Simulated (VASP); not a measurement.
# NaHoF4 (P4/mmm) in VASP: notebook

The runs below take NaHoF4 through single point, with LDA+U.

All numbers are computed with VASP 6.6.1; they aren't measurements. Logs are shortened: lines on timing, memory, paths and dates and some standing lists are left out, and cuts for length are marked.

## (1) The cell of the first run

It takes space group P4/mmm (No. 123, tetragonal). Conventional cell: a = 3.760 Å, b = 3.760 Å, c = 5.411 Å, α = 90.00°, β = 90.00°, γ = 90.00°. F (site symmetry 2mm) has 2 Ho at 2.26 Å and 2 Na at 2.37 Å and 6 F at 2.52 to 2.89 Å within 3.0 Å. Ho (site symmetry 4/mmm) has 8 F at 2.26 Å within 3.0 Å. Within 3.1 Å of Na (site symmetry 4/mmm) lie 8 F at 2.37 Å.

## (2) Single point, LDA+U, collinear spin, ferromagnetic start

Input file INCAR:

```
SYSTEM = NaHoF4
ALGO = Normal
EDIFF = 1E-6
ENCUT = 520
GGA = CA
ISIF = 2
ISMEAR = 0
ISPIN = 2
LASPH = .TRUE.
LCHARG = .FALSE.
LDAU = .TRUE.
LDAUJ = 0 0 0
LDAUL = -1 3 -1
LDAUPRINT = 1
LDAUTYPE = 2
LDAUU = 0 4 0
LMAXMIX = 6
LORBIT = 11
LREAL = .FALSE.
LWAVE = .FALSE.
MAGMOM = 0 0 0 0 4 0
NBANDS = 41
NELM = 150
PREC = Accurate
SIGMA = 0.05
```

Input file KPOINTS:

```
k-points
0
G
  5 5 4
  0 0 0
```

Input file POSCAR:

```
NaHoF4
1.0
    3.7597526100      0.0000000000      0.0000000000
    0.0000000000      3.7597526100      0.0000000000
    0.0000000000      0.0000000000      5.4106754700
F Ho Na
4 1 1
Direct
    0.5000000000      0.0000000000      0.7327468500
    0.0000000000      0.5000000000      0.2672531500
    0.5000000000      0.0000000000      0.2672531500
    0.0000000000      0.5000000000      0.7327468500
    0.5000000000      0.5000000000      0.5000000000
    0.0000000000      0.0000000000      0.0000000000
```

Potentials or basis: VASP PAW PBE potentials, release 64 (F, Ho, Na_pv).

Started as:

```bash
$ cat potpaw_PBE.64/F/POTCAR potpaw_PBE.64/Ho/POTCAR potpaw_PBE.64/Na_pv/POTCAR > POTCAR
$ mpirun -np 1 vasp_std > vasp.out
```

OUTCAR:

```text
SYSTEM = NaHoF4
   EDIFF = 1E-6
   ENCUT = 520
   GGA = CA
   ISIF = 2
   ISMEAR = 0
   ISPIN = 2
   LASPH = .TRUE.
   LORBIT = 11
   LREAL = .FALSE.
   NELM = 150
   PREC = Accurate

 ion  position               nearest neighbor table
   1  0.500  0.000  0.733-   5 2.26   5 2.26
   2  0.000  0.500  0.267-   5 2.26   5 2.26
   3  0.500  0.000  0.267-   5 2.26   5 2.26
   4  0.000  0.500  0.733-   5 2.26   5 2.26
   5  0.500  0.500  0.500-   1 2.26   2 2.26   3 2.26   4 2.26   1 2.26   3 2.26   2 2.26   4 2.26

   6  0.000  0.000  0.000-

  LATTYP: Found a simple tetragonal cell.
 ALAT       =     3.7597526100
 C/A-ratio  =     1.4391041197

  Lattice vectors:

 A1 = (   3.7597526100,   0.0000000000,   0.0000000000)
 A2 = (   0.0000000000,   3.7597526100,   0.0000000000)
 A3 = (   0.0000000000,   0.0000000000,   5.4106754700)

Analysis of symmetry for initial positions (statically):
=====================================================================
 Subroutine PRICEL returns:
 Original cell was already a primitive cell.

 Routine SETGRP: Setting up the symmetry group for a
 simple tetragonal supercell.

 Subroutine GETGRP returns: Found 16 space group operations
 (whereof 16 operations were pure point group operations)
 out of a pool of 16 trial point group operations.

The static configuration has the point symmetry D_4h.

Analysis of symmetry for dynamics (positions and initial velocities):
=====================================================================
 Subroutine PRICEL returns:
 Original cell was already a primitive cell.

 Routine SETGRP: Setting up the symmetry group for a
 simple tetragonal supercell.

 Subroutine GETGRP returns: Found 16 space group operations
 (whereof 16 operations were pure point group operations)
 out of a pool of 16 trial point group operations.

The dynamic configuration has the point symmetry D_4h.

Analysis of structural, dynamic, and magnetic symmetry:
=====================================================================
 Subroutine PRICEL returns:
 Original cell was already a primitive cell.

[... 190 lines left out ...]
  o =  1.0115  v =  0.0000 -0.0000  0.0000 -0.0000 -0.0000  1.0000 -0.0000  0.0000  0.0000  0.0000  0.0000  0.0000  0.0000  0.0000      0.0000  0.0000  0.0000  0.0000  0.0000  0.0000  0.0000  0.0000  0.0000  0.0000  0.0000  0.0000  0.0000  0.0000

 number of electron      55.9999926 magnetization       3.9999997

 Free energy of the ion-electron system (eV)
  ---------------------------------------------------
  ext. energy  EPLUGINS =         0.00000000
  ---------------------------------------------------
  free energy    TOTEN  =       -38.84922151 eV

  energy without entropy =      -38.84922151  energy(sigma->0) =      -38.84922151

 E-fermi :  -1.2929     XC(G=0): -10.6864

 val. band max:       -1.6937827354   @ k =   0.4000   0.0000   0.5000
 cond. band min:       2.3270789963   @ k =   0.4000   0.4000   0.5000
 fundamental gap:      4.0208617317
 Fermi energy:        -1.2928504103

 spin component 1

 k-point     1 :       0.0000    0.0000    0.0000
  band No.  band energies     occupation
      1     -46.8961      1.00000
      2     -23.3339      1.00000
      3     -21.9651      1.00000
      4     -21.8038      1.00000
      5     -21.8038      1.00000
      6     -21.3533      1.00000
[... 763 lines left out ...]
     39      13.1629      0.00000
     40      13.6461      0.00000
 Fermi energy:        -1.2928504103

 spin component 2

 k-point     1 :       0.0000    0.0000    0.0000
  band No.  band energies     occupation
      1     -45.3013      1.00000
      2     -22.8895      1.00000
      3     -21.9395      1.00000
      4     -21.3414      1.00000
      5     -20.8932      1.00000
      6     -20.6818      1.00000
[... 763 lines left out ...]
     39      13.2412      0.00000
     40      13.8982      0.00000
 [bands above 40 left out]

------------------------ aborting loop because EDIFF is reached ----------------------------------------

  FORCE on cell =-STRESS in cart. coord.  units (eV):
  Direction    XX          YY          ZZ          XY          YZ          ZX
  --------------------------------------------------------------------------------------
  -------------------------------------------------------------------------------------
  Total       -1.4332048     -1.4332048     -1.2738645      0.0000000      0.0000000      0.0000000
  in kB      -30.0226354    -30.0226354    -26.6847893      0.0000000      0.0000000      0.0000000
  external PRESSURE =     -28.9100200 kB  Pullay stress =       0.0000000 kB

 VOLUME and BASIS-vectors are now :
 -----------------------------------------------------------------------------
  energy-cutoff  :      520.00
  volume of cell :       76.48
      direct lattice vectors                 reciprocal lattice vectors
     3.759752610  0.000000000  0.000000000     0.265974947  0.000000000  0.000000000
     0.000000000  3.759752610  0.000000000     0.000000000  0.265974947  0.000000000
     0.000000000  0.000000000  5.410675470     0.000000000  0.000000000  0.184819808

 POSITION                                       TOTAL-FORCE (eV/Angst)
 -----------------------------------------------------------------------------------
      1.87988      0.00000      3.96466        -0.000000      0.000000     -0.066586
      0.00000      1.87988      1.44602        -0.000000      0.000000      0.066586
      1.87988      0.00000      1.44602         0.000000      0.000000      0.066586
      0.00000      1.87988      3.96466        -0.000000     -0.000000     -0.066586
      1.87988      1.87988      2.70534        -0.000000      0.000000      0.000000
      0.00000      0.00000      0.00000        -0.000000      0.000000      0.000000
 -----------------------------------------------------------------------------------
    total drift:                                0.000000      0.000000      0.000000

  FREE ENERGIE OF THE ION-ELECTRON SYSTEM (eV)
  ---------------------------------------------------
  free  energy   TOTEN  =       -38.8492215064 eV

  energy  without entropy=      -38.8492215064  energy(sigma->0) =      -38.84922151

 total charge

# of ion       s       p       d       f       tot
--------------------------------------------------
    1        1.726   4.365   0.000   0.000   6.091
    2        1.726   4.365   0.000   0.000   6.091
    3        1.726   4.365   0.000   0.000   6.091
    4        1.726   4.365   0.000   0.000   6.091
    5        2.052   5.780   0.434  10.049  18.315
    6        0.042   5.988   0.000   0.000   6.030
--------------------------------------------------
tot          8.999  29.227   0.434  10.049  48.708

 magnetization (x)

# of ion       s       p       d       f       tot
--------------------------------------------------
    1       -0.000   0.005   0.000   0.000   0.005
    2       -0.000   0.005   0.000   0.000   0.005
    3       -0.000   0.005   0.000   0.000   0.005
    4       -0.000   0.005   0.000   0.000   0.005
    5        0.001  -0.028   0.011   3.934   3.919
    6        0.000  -0.000   0.000   0.000   0.000
--------------------------------------------------
tot          0.001  -0.008   0.011   3.934   3.938
```

OSZICAR:

```text
N       E                     dE             d eps       ncg     rms          rms(c)
DAV:   1     0.571254552464E+03    0.57125E+03   -0.24739E+04  4593   0.668E+03
DAV:   2     0.456002301731E+02   -0.52565E+03   -0.47922E+03  4354   0.967E+02
[... 16 lines left out ...]
DAV:  19    -0.388492299683E+02    0.80432E-05   -0.27922E-05  4797   0.310E-01    0.426E-01
DAV:  20    -0.388492275237E+02    0.24446E-05   -0.34985E-05  5179   0.156E-01    0.349E-01
DAV:  21    -0.388492262623E+02    0.12614E-05   -0.85364E-06  4617   0.131E-01    0.300E-01
DAV:  22    -0.388492237048E+02    0.25575E-05   -0.19853E-06  2486   0.580E-02    0.269E-01
DAV:  23    -0.388492216618E+02    0.20430E-05   -0.28817E-06  2751   0.645E-02    0.214E-01
DAV:  24    -0.388492215064E+02    0.15540E-06   -0.25119E-06  2673   0.361E-02
   1 F= -.38849222E+02 E0= -.38849222E+02  d E =-.828242E-31  mag=     4.0000
```

Wall time 79 s (1 thread of Intel Xeon 6975P-C (Granite Rapids), shared host); peak memory 0.22 GiB.

Results:

- Free energy: -38.8492 eV
- Pressure: -2.9 GPa
- Largest force: 0.067 eV/Å
- Band gap on the k mesh: 4.02 eV (least direct gap 4.03 eV)
- Net moment: 4.00 μB per cell
- Site moments: F +0.01; Ho +3.92; Na +0.00 μB
- Valence electrons inside the program's atomic spheres: F 6.09; Ho 18.32; Na 6.03

Forces in eV/Å, atoms in the order of the input:
```
F    0.000  0.000 -0.067
F    0.000  0.000  0.067
F    0.000  0.000  0.067
F    0.000  0.000 -0.067
Ho   0.000  0.000  0.000
Na   0.000  0.000  0.000
```

Stress tensor (GPa, compression positive):
```
-3.00  0.00  0.00
 0.00 -3.00  0.00
 0.00  0.00 -2.67
```

Eigenvalues of the final occupation matrices:
```
    site  spin  trace                         eigenvalues
site 5 f     1   7.00  1.00 1.00 1.00 1.00 1.00 1.00 1.01
site 5 f     2   3.06  0.01 0.01 0.01 0.04 0.99 0.99 0.99
```

Caveat: the magnetic or orbital state may not be the lowest; the PAW data sets were made with another functional, which shifts forces and pressure a little; spin-orbit coupling is left out, which moves the levels of the heavy elements. The state reached can hang on the start; a lower one may exist.

## (3) Single point, LDA+U, collinear spin, ferromagnetic start

Input file INCAR:

```
SYSTEM = NaHoF4
  ALGO = Normal
  EDIFF = 1E-6
  ENCUT = 520
  GGA = CA
  ISIF = 2
  ISMEAR = 0
  ISPIN = 2
  LASPH = .TRUE.
  LCHARG = .FALSE.
  LDAU = .TRUE.
  LDAUJ = 0 0 0
  LDAUL = -1 3 -1
  LDAUPRINT = 1
  LDAUTYPE = 2
  LDAUU = 0 4 0
  LMAXMIX = 6
  LORBIT = 11
  LREAL = .FALSE.
  LWAVE = .FALSE.
  MAGMOM = 0.01 0.01 0.01 0.01 4.32 0
  NBANDS = 41
  NELM = 150
  PREC = Accurate
  SIGMA = 0.05
```

KPOINTS is that of step 2.

POSCAR is that of step 2.

Potentials or basis: VASP PAW PBE potentials, release 64 (F, Ho, Na_pv).

Started as:

```bash
$ cat potpaw_PBE.64/F/POTCAR potpaw_PBE.64/Ho/POTCAR potpaw_PBE.64/Na_pv/POTCAR > POTCAR
$ mpirun -np 1 vasp_std > vasp.out
```

It took 2.2 min on 1 thread of Intel Xeon 6975P-C (Granite Rapids), shared host; peak memory 0.22 GiB.

It converged, with:

```yaml
Free_energy: -38.8492 eV
Pressure: -3.0 GPa
Largest_force: 0.067 eV/Å
Band_gap_on_the_k_mesh: 4.02 eV (least direct gap 4.03 eV)
Net_moment: 4.00 μB per cell
Site_moments: F +0.01; Ho +3.92; Na -0.00 μB
Valence_electrons_inside_the_program's_atomic_spheres: F 6.09; Ho 18.32; Na 6.03
```

Forces on the atoms (eV/Å):
```
F    0.000  0.000 -0.067
F    0.000  0.000  0.067
F    0.000  0.000  0.067
F    0.000  0.000 -0.067
Ho   0.000  0.000  0.000
Na   0.000  0.000  0.000
```

Stress tensor (GPa, compression positive):
```
-3.12  0.00  0.00
 0.00 -3.12  0.00
 0.00  0.00 -2.77
```

Levels at points of the mesh, in eV from the valence-band top:
Spin up:
| k point | band 27 | band 28 | band 29 | band 30 | band 31 | band 32 | band 33 | band 34 |
| --- | --- | --- | --- | --- | --- | --- | --- | --- |
| (0.00, 0.00, 0.00) | -0.63 | -0.58 | -0.58 | -0.26 | 6.55 | 7.18 | 8.14 | 10.60 |
| (0.00, 0.00, 0.50) | -0.68 | -0.68 | -0.54 | -0.54 | 7.42 | 8.15 | 8.45 | 8.69 |
Spin down:
```tsv
k point	band 22	band 23	band 24	band 25	band 26	band 27	band 28	band 29	band 30	band 31
(0.00, 0.00, 0.00)	-0.64	-0.45	-0.21	-0.10	-0.10	4.13	4.13	4.14	4.45	6.62
(0.00, 0.00, 0.50)	-0.67	-0.67	-0.21	-0.10	-0.10	4.12	4.13	4.13	4.44	7.72
```

Eigenvalues of the final occupation matrices:
| site | spin | trace | eigenvalues |
| --- | --- | --- | --- |
| site 5 f | 1 | 7.00 | 1.00 1.00 1.00 1.00 1.00 1.00 1.01 |
| site 5 f | 2 | 3.06 | 0.01 0.01 0.01 0.04 0.99 0.99 0.99 |

Caveat: the magnetic or orbital state may not be the lowest; the cell stands under tension; the PAW data sets were made with another functional, which shifts forces and pressure a little; spin-orbit coupling is left out, which moves the levels of the heavy elements.

## (4) Single point, LDA+U, collinear spin

Input file INCAR:

```
SYSTEM = NaHoF4
PREC = Accurate
ENCUT = 520
EDIFF = 1E-6
ISMEAR = 0
SIGMA = 0.05
LREAL = .FALSE.
LASPH = .TRUE.
NELM = 150
ALGO = Normal
ISIF = 2
LWAVE = .FALSE.
LCHARG = .TRUE.
ISPIN = 2
MAGMOM = 0 0.01 0 0.01 -0.01 0
LORBIT = 11
LMAXMIX = 6
LDAU = .TRUE.
LDAUTYPE = 2
LDAUL = -1 3 -1
LDAUU = 0 4 0
LDAUJ = 0 0 0
LDAUPRINT = 1
GGA = CA
LELF = .TRUE.
LVHAR = .TRUE.
NBANDS = 41
```

Input file KPOINTS:

```
Automatic mesh
0
G
  5 5 4
  0 0 0
```

POSCAR is that of step 3.

Potentials or basis: VASP PAW PBE potentials, release 64 (F, Ho, Na_pv).

Started as:

```bash
$ cat potpaw_PBE.64/F/POTCAR potpaw_PBE.64/Ho/POTCAR potpaw_PBE.64/Na_pv/POTCAR > POTCAR
$ mpirun -np 1 vasp_std > vasp.out
```

OUTCAR:

```text
SYSTEM = NaHoF4
   PREC = Accurate
   ENCUT = 520
   EDIFF = 1E-6
   ISMEAR = 0
   LREAL = .FALSE.
   LASPH = .TRUE.
   NELM = 150
   ISIF = 2
   ISPIN = 2
   LORBIT = 11
   GGA = CA

 ion  position               nearest neighbor table
   1  0.500  0.000  0.733-   5 2.26   5 2.26
   2  0.000  0.500  0.267-   5 2.26   5 2.26
   3  0.500  0.000  0.267-   5 2.26   5 2.26
[... 2358 lines left out ...]
 POSITION                                       TOTAL-FORCE (eV/Angst)
 -----------------------------------------------------------------------------------
      1.87988      0.00000      3.96466        -0.000000      0.000000     -0.053459
      0.00000      1.87988      1.44602         0.000000      0.000000      0.084189
      1.87988      0.00000      1.44602         0.000000     -0.000000      0.053459
      0.00000      1.87988      3.96466        -0.000000      0.000000     -0.084189
      1.87988      1.87988      2.70534         0.000000      0.000000     -0.000000
      0.00000      0.00000      0.00000         0.000000      0.000000     -0.000000
 -----------------------------------------------------------------------------------
    total drift:                                0.000000      0.000000      0.000000

  FREE ENERGIE OF THE ION-ELECTRON SYSTEM (eV)
  ---------------------------------------------------
  free  energy   TOTEN  =       -37.2196616451 eV

  energy  without entropy=      -37.2196616451  energy(sigma->0) =      -37.21966165

 total charge

# of ion       s       p       d       f       tot
--------------------------------------------------
    1        1.726   4.363   0.000   0.000   6.090
    2        1.726   4.362   0.000   0.000   6.088
    3        1.726   4.363   0.000   0.000   6.090
    4        1.726   4.362   0.000   0.000   6.088
    5        2.051   5.776   0.429  10.069  18.326
    6        0.042   5.988   0.000   0.000   6.030
--------------------------------------------------
tot          8.999  29.215   0.429  10.069  48.712

 magnetization (x)

# of ion       s       p       d       f       tot
--------------------------------------------------
    1       -0.000  -0.009   0.000   0.000  -0.009
    2        0.000   0.010   0.000   0.000   0.010
    3       -0.000  -0.009   0.000   0.000  -0.009
    4        0.000   0.010   0.000   0.000   0.010
    5       -0.001   0.014  -0.006  -1.979  -1.972
    6        0.000   0.000   0.000   0.000   0.000
--------------------------------------------------
tot         -0.000   0.015  -0.006  -1.979  -1.970
```

Wall time 4.3 min (1 thread of Intel Xeon 6975P-C (Granite Rapids), shared host); peak memory 0.27 GiB.

What came out:

- Free energy: -37.2197 eV
- Pressure: -3.0 GPa
- Largest force: 0.084 eV/Å
- Band gap on the k mesh: 2.71 eV (least direct gap 2.76 eV)
- Net moment: -2.00 μB per cell
- Site moments: F -0.01, +0.01 (each value once); Ho -1.97; Na +0.00 μB
- Valence electrons inside the program's atomic spheres: F 6.09; Ho 18.33; Na 6.03

Forces in eV/Å, atoms in the order of the input:
```
F    0.000  0.000 -0.053
F    0.000  0.000  0.084
F    0.000  0.000  0.053
F    0.000  0.000 -0.084
Ho   0.000  0.000  0.000
Na   0.000  0.000  0.000
```

Levels at points of the mesh, in eV from the valence-band top:
Spin up:
```csv
k point,band 24,band 25,band 26,band 27,band 28,band 29,band 30,band 31
"(0.00, 0.00, 0.00)",-0.42,-0.40,-0.25,-0.08,3.82,3.92,4.05,6.81
"(0.00, 0.00, 0.50)",-0.49,-0.47,-0.39,-0.25,3.83,3.92,4.03,7.88
```
Spin down:
```
           k point  band 27  band 28  band 29  band 30  band 31  band 32
(0.00, 0.00, 0.00)    -0.34    -0.33    -0.10     2.77     6.78     7.53
(0.00, 0.00, 0.50)    -0.48    -0.30    -0.29     2.74     7.77     8.48
```

Eigenvalues of the final occupation matrices:
```csv
site,spin,trace,eigenvalues
site 5 f,1,4.05,0.01 0.01 0.04 0.99 0.99 1.00 1.00
site 5 f,2,6.03,0.04 1.00 1.00 1.00 1.00 1.00 1.01
```

Caveat: the magnetic or orbital state may not be the lowest; the cell stands under tension; the PAW data sets were made with another functional, which shifts forces and pressure a little; spin-orbit coupling is left out, which moves the levels of the heavy elements. A k mesh can miss the band edges.

## (5) Single point, LDA+U, collinear spin, ferromagnetic start

Input file INCAR:

```
SYSTEM = NaHoF4
  PREC = Accurate
  ENCUT = 520
  EDIFF = 1E-7
  ISMEAR = 0
  SIGMA = 0.05
  LREAL = .FALSE.
  LASPH = .TRUE.
  NELM = 150
  ALGO = Normal
  ISIF = 2
  LWAVE = .FALSE.
  LCHARG = .FALSE.
  ISPIN = 2
  MAGMOM = 0 0.01 0 0.01 4.31 0
  LORBIT = 11
  LMAXMIX = 6
  LDAU = .TRUE.
  LDAUTYPE = 2
  LDAUL = -1 3 -1
  LDAUU = 0 4 0
  LDAUJ = 0 0 0
  LDAUPRINT = 1
  GGA = CA
  NBANDS = 41
```

KPOINTS is that of step 4.

POSCAR is that of step 4.

Started as:

```bash
$ cat potpaw_PBE.64/F/POTCAR potpaw_PBE.64/Ho/POTCAR potpaw_PBE.64/Na_pv/POTCAR > POTCAR
$ mpirun -np 1 vasp_std > vasp.out
```

Wall time 2.7 min (1 thread of Intel Xeon 6975P-C (Granite Rapids), shared host); peak memory 0.27 GiB.

It converged, with:

```
Free energy                                           : -38.8492 eV
Pressure                                              : -3.0 GPa
Largest force                                         : 0.066 eV/Å
Band gap on the k mesh                                : 4.02 eV (least direct gap 4.03 eV)
Net moment                                            : 4.00 μB per cell
Site moments                                          : F +0.01; Ho +3.92; Na -0.00 μB
Valence electrons inside the program's atomic spheres : F 6.09; Ho 18.32; Na 6.03
```

Forces in eV/Å, atoms in the order of the input:
```
F    0.000  0.000 -0.066
F    0.000  0.000  0.066
F    0.000  0.000  0.066
F    0.000  0.000 -0.066
Ho   0.000  0.000  0.000
Na   0.000  0.000  0.000
```

Stress tensor (GPa, compression positive):
```
-3.13  0.00  0.00
 0.00 -3.13  0.00
 0.00  0.00 -2.78
```

Levels at points of the mesh, in eV from the valence-band top:
Spin up:
| k point | band 27 | band 28 | band 29 | band 30 | band 31 | band 32 | band 33 | band 34 |
| --- | --- | --- | --- | --- | --- | --- | --- | --- |
| (0.00, 0.00, 0.00) | -0.64 | -0.58 | -0.58 | -0.26 | 6.55 | 7.17 | 8.13 | 10.60 |
| (0.00, 0.00, 0.50) | -0.68 | -0.68 | -0.54 | -0.54 | 7.42 | 8.15 | 8.45 | 8.69 |
Spin down:
```
           k point  band 24  band 25  band 26  band 27  band 28  band 29
(0.00, 0.00, 0.00)    -0.21    -0.10    -0.10     4.13     4.13     4.14
(0.00, 0.00, 0.50)    -0.21    -0.10    -0.10     4.12     4.13     4.13
```

Eigenvalues of the final occupation matrices:
```csv
site,spin,trace,eigenvalues
site 5 f,1,7.00,1.00 1.00 1.00 1.00 1.00 1.00 1.01
site 5 f,2,3.06,0.01 0.01 0.01 0.04 0.99 0.99 0.99
```

Caveat: the magnetic or orbital state may not be the lowest; the cell stands under tension; the PAW data sets were made with another functional, which shifts forces and pressure a little; spin-orbit coupling is left out, which moves the levels of the heavy elements.
